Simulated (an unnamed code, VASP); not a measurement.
**Cross-check of Al8SnP6 between VASP and the unnamed code**

One calculation is typed for both programs; each brings its own data sets and cutoff. How far apart do they land? The structure shown is the end of the VASP relaxation below.

Calculated with the unnamed code; plane waves, with VASP 6.6.1 beside it; single point at PBE.

### 1. The starting structure

The cell holds 15 atoms: 1 Sn, 6 P and 8 Al. Cell: a = 7.786 Å, b = 7.786 Å, c = 7.786 Å, α = 60.0°, β = 60.0°, γ = 60.0°. It derives from AlP. Nearest the centre at fractional (0.375, 0.375, 0.625): Al15 at 1.48 Å, Sn1 at 1.94 Å, Al10 at 2.95 Å, Al12 at 2.96 Å, P2 at 3.36 Å, P4 at 3.36 Å, P3 at 3.39 Å, P5 at 3.39 Å. The cell carries charge +1.

Coordinates:

```xyz
15
Lattice="0.0000 5.5055 5.5055 5.5055 0.0000 5.5055 5.5055 5.5055 0.0000" Properties=species:S:1:pos:R:3 pbc="T T T"
Sn    4.1442    4.1339    4.3081
P     6.8132    4.0658    6.8693
P     9.6970    6.9526    6.8631
P     4.0640    6.8139    6.8684
P     6.9518    9.6997    6.8612
P     6.8836    6.8828    9.6807
P     9.6316    9.6365    9.6704
Al    5.4816    5.4834    0.0167
Al    2.7759    2.7772    0.0209
Al    8.1912    5.5703    2.9056
Al    5.7410    8.0258    7.9663
Al    5.5655    8.1960    2.9056
Al    8.0326    5.7342    7.9742
Al    7.8450    7.8460    5.4639
Al    5.9285    5.9295    5.4783
```

### 2. VASP: relaxation, PBE

This run makes the geometry at which the two programs are then compared.

Lines of VASP's logs that name or quote its potential files are left out.

The input, INCAR:

```
SYSTEM = Al8SnP6
PREC = Normal
ENCUT = 280
EDIFF = 1E-05
NELM = 120
ISMEAR = 0
SIGMA = 0.05
LREAL = Auto
ALGO = Fast
GGA = PE
NELECT = 57
NBANDS = 51
ISPIN = 2
MAGMOM = 0.6 0 0 0 0 0 0 0 0 0.6 0 0 0 0 0.6
LORBIT = 11
LWAVE = .FALSE.
LCHARG = .FALSE.
NCORE = 3
IBRION = 2
NSW = 60
ISIF = 2
EDIFFG = -0.05
POTIM = 0.4
MAXMIX = 40
ISYM = 0
```

The input, POSCAR:

```
Al8SnP6
1.0
    0.0000000000      5.5054910584      5.5054910584
    5.5054910584      0.0000000000      5.5054910584
    5.5054910584      5.5054910584      0.0000000000
Sn P Al
1 6 8
Direct
    0.3739715932      0.3741891825      0.3761576822
    0.3761230010      0.8750425565      0.3771143740
    0.3769043578      0.8712740426      0.8757535424
    0.8731173690      0.3802046497      0.3729891094
    0.8721980975      0.3766615883      0.8732655264
    0.8736132044      0.8728187646      0.3773777747
    0.8765261272      0.8717782943      0.8741989109
   -0.0020430030     -0.0039466076      0.0048021375
    0.0012219292     -0.0023027659      0.5032268910
    0.0032994422      0.4976212623     -0.0005667383
   -0.0049458205      0.4995627647      0.5036917427
    0.5007983056      0.0020182418     -0.0024178819
    0.4945152119      0.0011430751      0.4995603420
    0.4984664994      0.4992076650      0.0040029080
    0.5016620256      0.5000395641      0.4999566259
```

The input, KPOINTS:

```
Automatic mesh
0
Gamma
2 2 2
0 0 0
```

The projector-augmented-wave data sets are Sn, P and Al (PBE family, release 64).

On the command line:

```
$ mpirun -np 3 vasp_std
```

Numbers of over 12 decimals in the logs are rounded to 6 here.

Log:

```text
[banner, memory and clock lines left out]
running    3 mpi-ranks, on    1 nodes
 distrk:  each k-point on    3 cores,    1 groups
 distr:  one band on    3 cores,    1 groups

 POSCAR found type information on POSCAR SnP Al
 POSCAR found :  3 types and      15 ions
 LDA part: xc-table for (Slater+PW92), standard interpolation
 POSCAR, INCAR and KPOINTS ok, starting setup
 FFT: planning ... GRIDC
 FFT: planning ... GRID_SOFT
 FFT: planning ... GRID
 WAVECAR not read
 entering main loop
       N       E                     dE             d eps       ncg     rms          rms(c)
DAV:   1     0.954826664446E+02    0.95483E+02   -0.13792E+04  1632   0.535E+02
DAV:   2    -0.643932413563E+02   -0.15988E+03   -0.15057E+03  2051   0.116E+02
DAV:   3    -0.755343166392E+02   -0.11141E+02   -0.11047E+02  2130   0.296E+01
DAV:   4    -0.757166247098E+02   -0.18231E+00   -0.18203E+00  2112   0.463E+00
DAV:   5    -0.757209484340E+02   -0.43237E-02   -0.43229E-02  2173   0.686E-01BRMIX: very serious problems
 the old and the new charge density differ
 old charge density:    58.00000 new   57.00000
    0.126E+01
RMM:   6    -0.726204980766E+02    0.31005E+01   -0.39195E+00  1632   0.412E+00    0.749E+00
RMM:   7    -0.724769915013E+02    0.14351E+00   -0.25381E+00  1635   0.348E+00    0.378E+00
RMM:   8    -0.725266673405E+02   -0.49676E-01   -0.66768E-01  1632   0.192E+00    0.269E+00
RMM:   9    -0.724226514919E+02    0.10402E+00   -0.67784E-02  1632   0.839E-01    0.940E-01
RMM:  10    -0.723716039162E+02    0.51048E-01   -0.99202E-02  1634   0.666E-01    0.565E-01
RMM:  11    -0.723655060390E+02    0.60979E-02   -0.91317E-03  1632   0.307E-01    0.303E-01
RMM:  12    -0.723644697555E+02    0.10363E-02   -0.24819E-03  1633   0.157E-01    0.197E-01
RMM:  13    -0.723644895972E+02   -0.19842E-04   -0.15898E-03  1632   0.106E-01    0.984E-02
RMM:  14    -0.723659177044E+02   -0.14281E-02   -0.11159E-03  1634   0.793E-02    0.114E-01
RMM:  15    -0.723650347691E+02    0.88294E-03   -0.32019E-04  1632   0.466E-02    0.108E-01
RMM:  16    -0.723640183265E+02    0.10164E-02   -0.25430E-03  1667   0.101E-01    0.676E-02
RMM:  17    -0.723641341895E+02   -0.11586E-03   -0.29632E-04  1635   0.420E-02    0.727E-02
RMM:  18    -0.723639401393E+02    0.19405E-03   -0.60851E-04  1657   0.512E-02    0.394E-02
RMM:  19    -0.723640463739E+02   -0.10623E-03   -0.10947E-04  1608   0.255E-02    0.418E-02
RMM:  20    -0.723639577099E+02    0.88664E-04   -0.42958E-05  1395   0.157E-02    0.268E-02
RMM:  21    -0.723639472593E+02    0.10451E-04   -0.17626E-05  1237   0.102E-02    0.214E-02
RMM:  22    -0.723639443398E+02    0.29196E-05   -0.17125E-06  1042   0.408E-03
   1 F= -.72363944E+02 E0= -.72355408E+02  d E =-.723639E+02  mag=     0.0069
[... from here on, the cycles between the ionic steps are left out ...]
  13 F= -.74319141E+02 E0= -.74316837E+02  d E =-.781166E-01  mag=    -0.0018
  14 F= -.74333631E+02 E0= -.74331269E+02  d E =-.926063E-01  mag=    -0.0027
  15 F= -.74405037E+02 E0= -.74403574E+02  d E =-.714061E-01  mag=    -0.0007
  16 F= -.74482302E+02 E0= -.74481657E+02  d E =-.148672E+00  mag=    -0.0011
  17 F= -.74484232E+02 E0= -.74483494E+02  d E =-.150601E+00  mag=     0.0000
  18 F= -.74498201E+02 E0= -.74497318E+02  d E =-.139698E-01  mag=     0.0007
  19 F= -.74505711E+02 E0= -.74504529E+02  d E =-.214790E-01  mag=     0.0006
  20 F= -.74510873E+02 E0= -.74509484E+02  d E =-.516234E-02  mag=     0.0000
  21 F= -.74512884E+02 E0= -.74511252E+02  d E =-.717322E-02  mag=    -0.0003
  22 F= -.74514716E+02 E0= -.74512901E+02  d E =-.183250E-02  mag=    -0.0003
  23 F= -.74515444E+02 E0= -.74513429E+02  d E =-.256055E-02  mag=     0.0001
 curvature:  -2.37 expect dE=-0.170E-02 dE for cont linesearch -0.169E-05
 trial: gam= 0.49708 g(F)=  0.718E-03 g(S)=  0.000E+00 ort =-0.388E-04 (trialstep = 0.194E+01)
 search vector abs. value=  0.120E-02
 bond charge predicted
       N       E                     dE             d eps       ncg     rms          rms(c)
DAV:   1    -0.745163970270E+02   -0.95728E-03   -0.20839E-02  1848   0.433E-01    0.694E-02
RMM:   2    -0.745165187310E+02   -0.12170E-03   -0.11919E-03  1632   0.103E-01    0.550E-02
RMM:   3    -0.745165146997E+02    0.40313E-05   -0.20919E-04  1632   0.479E-02    0.284E-02
RMM:   4    -0.745165156302E+02   -0.93047E-06   -0.49764E-05  1612   0.233E-02
  24 F= -.74516516E+02 E0= -.74514484E+02  d E =-.107123E-02  mag=     0.0007
 trial-energy change:   -0.001071  1 .order   -0.001047   -0.001360   -0.000734
 step:   4.2280(harm=  4.2280)  dis= 0.01523  next Energy=   -74.516923 (dE=-0.148E-02)
 reached required accuracy - stopping structural energy minimisation
```

Hardware: 3 MPI ranks of Intel Xeon 6975P-C (Granite Rapids), shared host.

From OUTCAR (step 2):

```text
NELECT = 57

 ion  position               nearest neighbor table
   1  0.374  0.374  0.376-  14 2.37  13 2.37  15 2.40  11 2.41
   2  0.376  0.875  0.377-  13 2.33   9 2.38  15 2.38  12 2.41
   3  0.377  0.871  0.876-  14 2.37  13 2.39  12 2.39   8 2.41
   4  0.873  0.380  0.373-  15 2.36  11 2.37  10 2.38   9 2.43
   5  0.872  0.377  0.873-  11 2.35  14 2.38  10 2.40   8 2.42
   6  0.874  0.873  0.377-   8 2.37  11 2.37   9 2.41  13 2.41
   7  0.877  0.872  0.874-   9 2.36  10 2.38  12 2.39   8 2.39
   8  0.998  0.996  0.005-   6 2.37   7 2.39   3 2.41   5 2.42
   9  0.001  0.998  0.503-   7 2.36   2 2.38   6 2.41   4 2.43
  10  0.003  0.498  0.999-   4 2.38   7 2.38   5 2.40
  11  0.995  0.500  0.504-   5 2.35   4 2.37   6 2.37   1 2.41
  12  0.501  0.002  0.998-   7 2.39   3 2.39   2 2.41
  13  0.495  0.001  0.500-   2 2.33   1 2.37   3 2.39   6 2.41
  14  0.498  0.499  0.004-   3 2.37   1 2.37   5 2.38
  15  0.502  0.500  0.500-   4 2.36   2 2.38   1 2.40

 Found      8 irreducible k-points:

   k-points           NKPTS =      8   k-points in BZ     NKDIM =      8   number of bands    NBANDS=     51

   dimension x,y,z NGX =    32 NGY =   32 NGZ =   32
   dimension x,y,z NGXF=    64 NGYF=   64 NGZF=   64

   ENCUT  =  280.0 eV  20.58 Ry    4.54 a.u.  10.62 10.62 10.62*2*pi/ulx,y,z

 k-points in reciprocal lattice and weights: Automatic mesh
   0.00000000  0.00000000  0.00000000       0.125
   0.50000000  0.00000000  0.00000000       0.125
   0.00000000  0.50000000  0.00000000       0.125
   0.00000000  0.00000000  0.50000000       0.125
   0.50000000  0.50000000  0.50000000       0.125
   0.50000000  0.50000000  0.00000000       0.125
   0.00000000  0.50000000  0.50000000       0.125
   0.50000000  0.00000000  0.50000000       0.125

 average (electrostatic) potential at core
       1 -44.7328       2 -83.3781       3 -83.3771       4 -83.3776       5 -83.3770
       6 -83.3249       7 -83.1419       8 -75.5775       9 -75.5787      10 -75.9189
      11 -75.8364      12 -75.9190      13 -75.8361      14 -75.7944      15 -75.7946

 E-fermi :   4.7865

 spin component 1
 k-point     1 :       0.0000    0.0000    0.0000
  band No.  band energies     occupation
    ...
     24       3.5874      1.00000
     25       3.6454      1.00000
     26       3.7041      1.00000
     27       4.5004      1.00000
     28       4.5941      1.00000
     29       5.5415      0.00000
     30       5.7362      0.00000
     31       6.0447      0.00000
     32       6.2157      0.00000
     33       6.3023      0.00000
    ...

 k-point     2 :       0.5000    0.0000    0.0000
  band No.  band energies     occupation
    ...
     25       3.1409      1.00000
     26       3.5560      1.00000
     27       3.5599      1.00000
     28       3.9931      1.00000
     29       4.0192      1.00000
     30       5.1159      0.00000
     31       5.6314      0.00000
     32       6.4629      0.00000
     33       6.7478      0.00000
     34       6.8973      0.00000
    ...

 k-point     3 :       0.0000    0.5000    0.0000
  band No.  band energies     occupation
    ...
     25       3.1362      1.00000
     26       3.5570      1.00000
     27       3.5601      1.00000
     28       3.9950      1.00000
     29       4.0235      1.00000
     30       5.1196      0.00000
     31       5.6280      0.00000
     32       6.4606      0.00000
     33       6.7448      0.00000
     34       6.8955      0.00000
    ...

 k-point     4 :       0.0000    0.0000    0.5000
  band No.  band energies     occupation
    ...
     24       3.0296      1.00000
     25       3.0593      1.00000
     26       3.2123      1.00000
     27       3.2803      1.00000
     28       4.2380      1.00000
     29       5.2995      0.00000
     30       5.3446      0.00000
     31       5.7860      0.00000
     32       6.3531      0.00000
     33       6.6200      0.00000
    ...

 k-point     5 :       0.5000    0.5000    0.5000
  band No.  band energies     occupation
    ...
     24       3.0267      1.00000
     25       3.0579      1.00000
     26       3.2127      1.00000
     27       3.2705      1.00000
     28       4.2468      1.00000
     29       5.3031      0.00000
     30       5.3422      0.00000
     31       5.7752      0.00000
     32       6.3521      0.00000
     33       6.6269      0.00000
    ...

 k-point     6 :       0.5000    0.5000    0.0000
  band No.  band energies     occupation
    ...
     26       2.9864      1.00000
     27       3.0652      1.00000
     28       3.6453      1.00000
     29       3.6866      1.00000
     30       4.7460      0.87370
     31       5.7549      0.00000
     32       6.7122      0.00000
     33       7.0803      0.00000
     34       7.2626      0.00000
     35       7.5339      0.00000
    ...

  Total       -9.4232963     -9.4178961    -14.0079796      1.5610481      0.0023176      0.0188633
  in kB      -45.2371514    -45.2112274    -67.2462238      7.4939138      0.0111257      0.0905544
  external PRESSURE =     -52.5648675 kB  Pullay stress =       0.0000000 kB

  energy-cutoff  :      280.00
  volume of cell :      333.75
      direct lattice vectors                 reciprocal lattice vectors
     0.000000000  5.505491058  5.505491058    -0.090818420  0.090818420  0.090818420
     5.505491058  0.000000000  5.505491058     0.090818420 -0.090818420  0.090818420
     5.505491058  5.505491058  0.000000000     0.090818420  0.090818420 -0.090818420

 POSITION                                       TOTAL-FORCE (eV/Angst)
 -----------------------------------------------------------------------------------
      4.14422      4.13385      4.30813        -0.018391     -0.005418      0.013091
      6.81322      4.06583      6.86925        -0.007033      0.004625     -0.004109
      9.69705      6.95260      6.86314         0.006401      0.011821      0.004711
      4.06398      6.81391      6.86840         0.007787     -0.010694     -0.006315
      6.95182      9.69970      6.86125         0.013600     -0.003721      0.007741
      6.88364      6.88278      9.68066         0.000457      0.002142      0.000558
      9.63159      9.63648      9.67043         0.005887     -0.006186     -0.003716
      5.48156      5.48339      0.01674         0.011230      0.017456      0.003216
      2.77588      2.77722      0.02086        -0.012837     -0.009698     -0.000616
      8.19123      5.57032      2.90561         0.024942     -0.026018     -0.025750
      5.74102      8.02577      7.96625        -0.016247      0.020890      0.026312
      5.56552      8.19598      2.90556        -0.024636      0.025264     -0.027847
      8.03263      5.73419      7.97422         0.012989     -0.015166      0.022644
      7.84498      7.84598      5.46391         0.007926      0.007304      0.003060
      5.92848      5.92946      5.47828        -0.012076     -0.012602     -0.012981
 -----------------------------------------------------------------------------------
    total drift:                               -0.009537     -0.007871     -0.009272

  FREE ENERGIE OF THE ION-ELECTRON SYSTEM (eV)
  ---------------------------------------------------
  free  energy   TOTEN  =       -74.5165156302 eV

  energy  without entropy=      -74.5124516815  energy(sigma->0) =      -74.51448366

 reached required accuracy - stopping structural energy minimisation

 total charge
# of ion       s       p       d       tot
------------------------------------------
    1        1.499   1.309   0.066   2.874
    2        1.031   1.516   0.000   2.547
    3        1.031   1.516   0.000   2.547
    4        1.032   1.516   0.000   2.547
    5        1.032   1.516   0.000   2.547
    6        1.017   1.561   0.000   2.578
    7        1.016   1.565   0.000   2.581
    8        0.388   0.379   0.000   0.767
    9        0.388   0.378   0.000   0.767
   10        0.425   0.307   0.000   0.732
   11        0.410   0.364   0.000   0.774
   12        0.425   0.308   0.000   0.733
   13        0.410   0.363   0.000   0.773
   14        0.437   0.308   0.000   0.745
   15        0.437   0.309   0.000   0.746
--------------------------------------------------
tot         10.977  13.216   0.066  24.259

 magnetization (x)
# of ion       s       p       d       tot
------------------------------------------
    1        0.000   0.000   0.000   0.000
    2        0.000   0.000   0.000   0.000
    3        0.000   0.000   0.000   0.000
    4        0.000   0.000   0.000   0.000
    5        0.000   0.000   0.000   0.000
    6        0.000   0.000   0.000   0.000
    7       -0.000   0.000   0.000   0.000
    8        0.000   0.000   0.000   0.000
    9        0.000   0.000   0.000   0.000
   10       -0.000  -0.000   0.000  -0.000
   11        0.000   0.000   0.000   0.000
   12        0.000  -0.000   0.000   0.000
   13        0.000   0.000   0.000   0.000
   14        0.000   0.000   0.000   0.000
   15        0.000   0.000   0.000   0.000
--------------------------------------------------
tot          0.000   0.001   0.000   0.001

[... 6 further parts left out ...]
```

CONTCAR:

```
Al8SnP6
   1.00000000000000
     0.0000000000000000    5.5054910583999996    5.5054910583999996
     5.5054910583999996    0.0000000000000000    5.5054910583999996
     5.5054910583999996    5.5054910583999996    0.0000000000000000
  Sn              P               Al
     1     6     8
Direct
     0.3903159895954614    0.3921999927421892    0.3605437305797390
     0.3743407345082120    0.8733681660674333    0.3641634822891643
     0.3740522618332546    0.8725461605138837    0.8887951381418202
     0.8735216351841594    0.3740333590335787    0.3641355049138755
     0.8726856144152759    0.3735700355210638    0.8891372791809647
     0.8791041866000343    0.8792608535129031    0.3710621353320244
     0.8786970518042965    0.8778086736957817    0.8716434141013131
     0.0016867313460761    0.0013542509524212    0.9942987854968409
     0.0020165765195160    0.0017730988219698    0.5024288056875971
     0.0258558544065488    0.5019099917981771    0.9859197655637185
     0.9309803936117895    0.5159845974697358    0.5267958242890034
     0.5027718266241791    0.0249844699222401    0.9859192850178410
     0.5154662640582635    0.9329466746350330    0.5260747339327968
     0.4963148830940187    0.4961321908137886    0.9288046354568201
     0.4976183368989240    0.4974397624998042    0.5793904269164735
```

The cell is charged against a uniform background. The data set Sn keeps the semicore shell frozen, which is cheaper and a little less accurate.

[end of part 1 of 2]

[Lines on the potential files, build, host, timing and source positions are cut from VASP's logs without a mark.]

[Logs are printed without paths, hosts, clocks, repeated set-up lines and the standing remarks that a program may print on its own settings, such as how far it seeks lower states.]

[Hosts, paths, dates, database ids (printed as entryN), source tags and the programs' standing remarks are cut or masked in the printed files.]
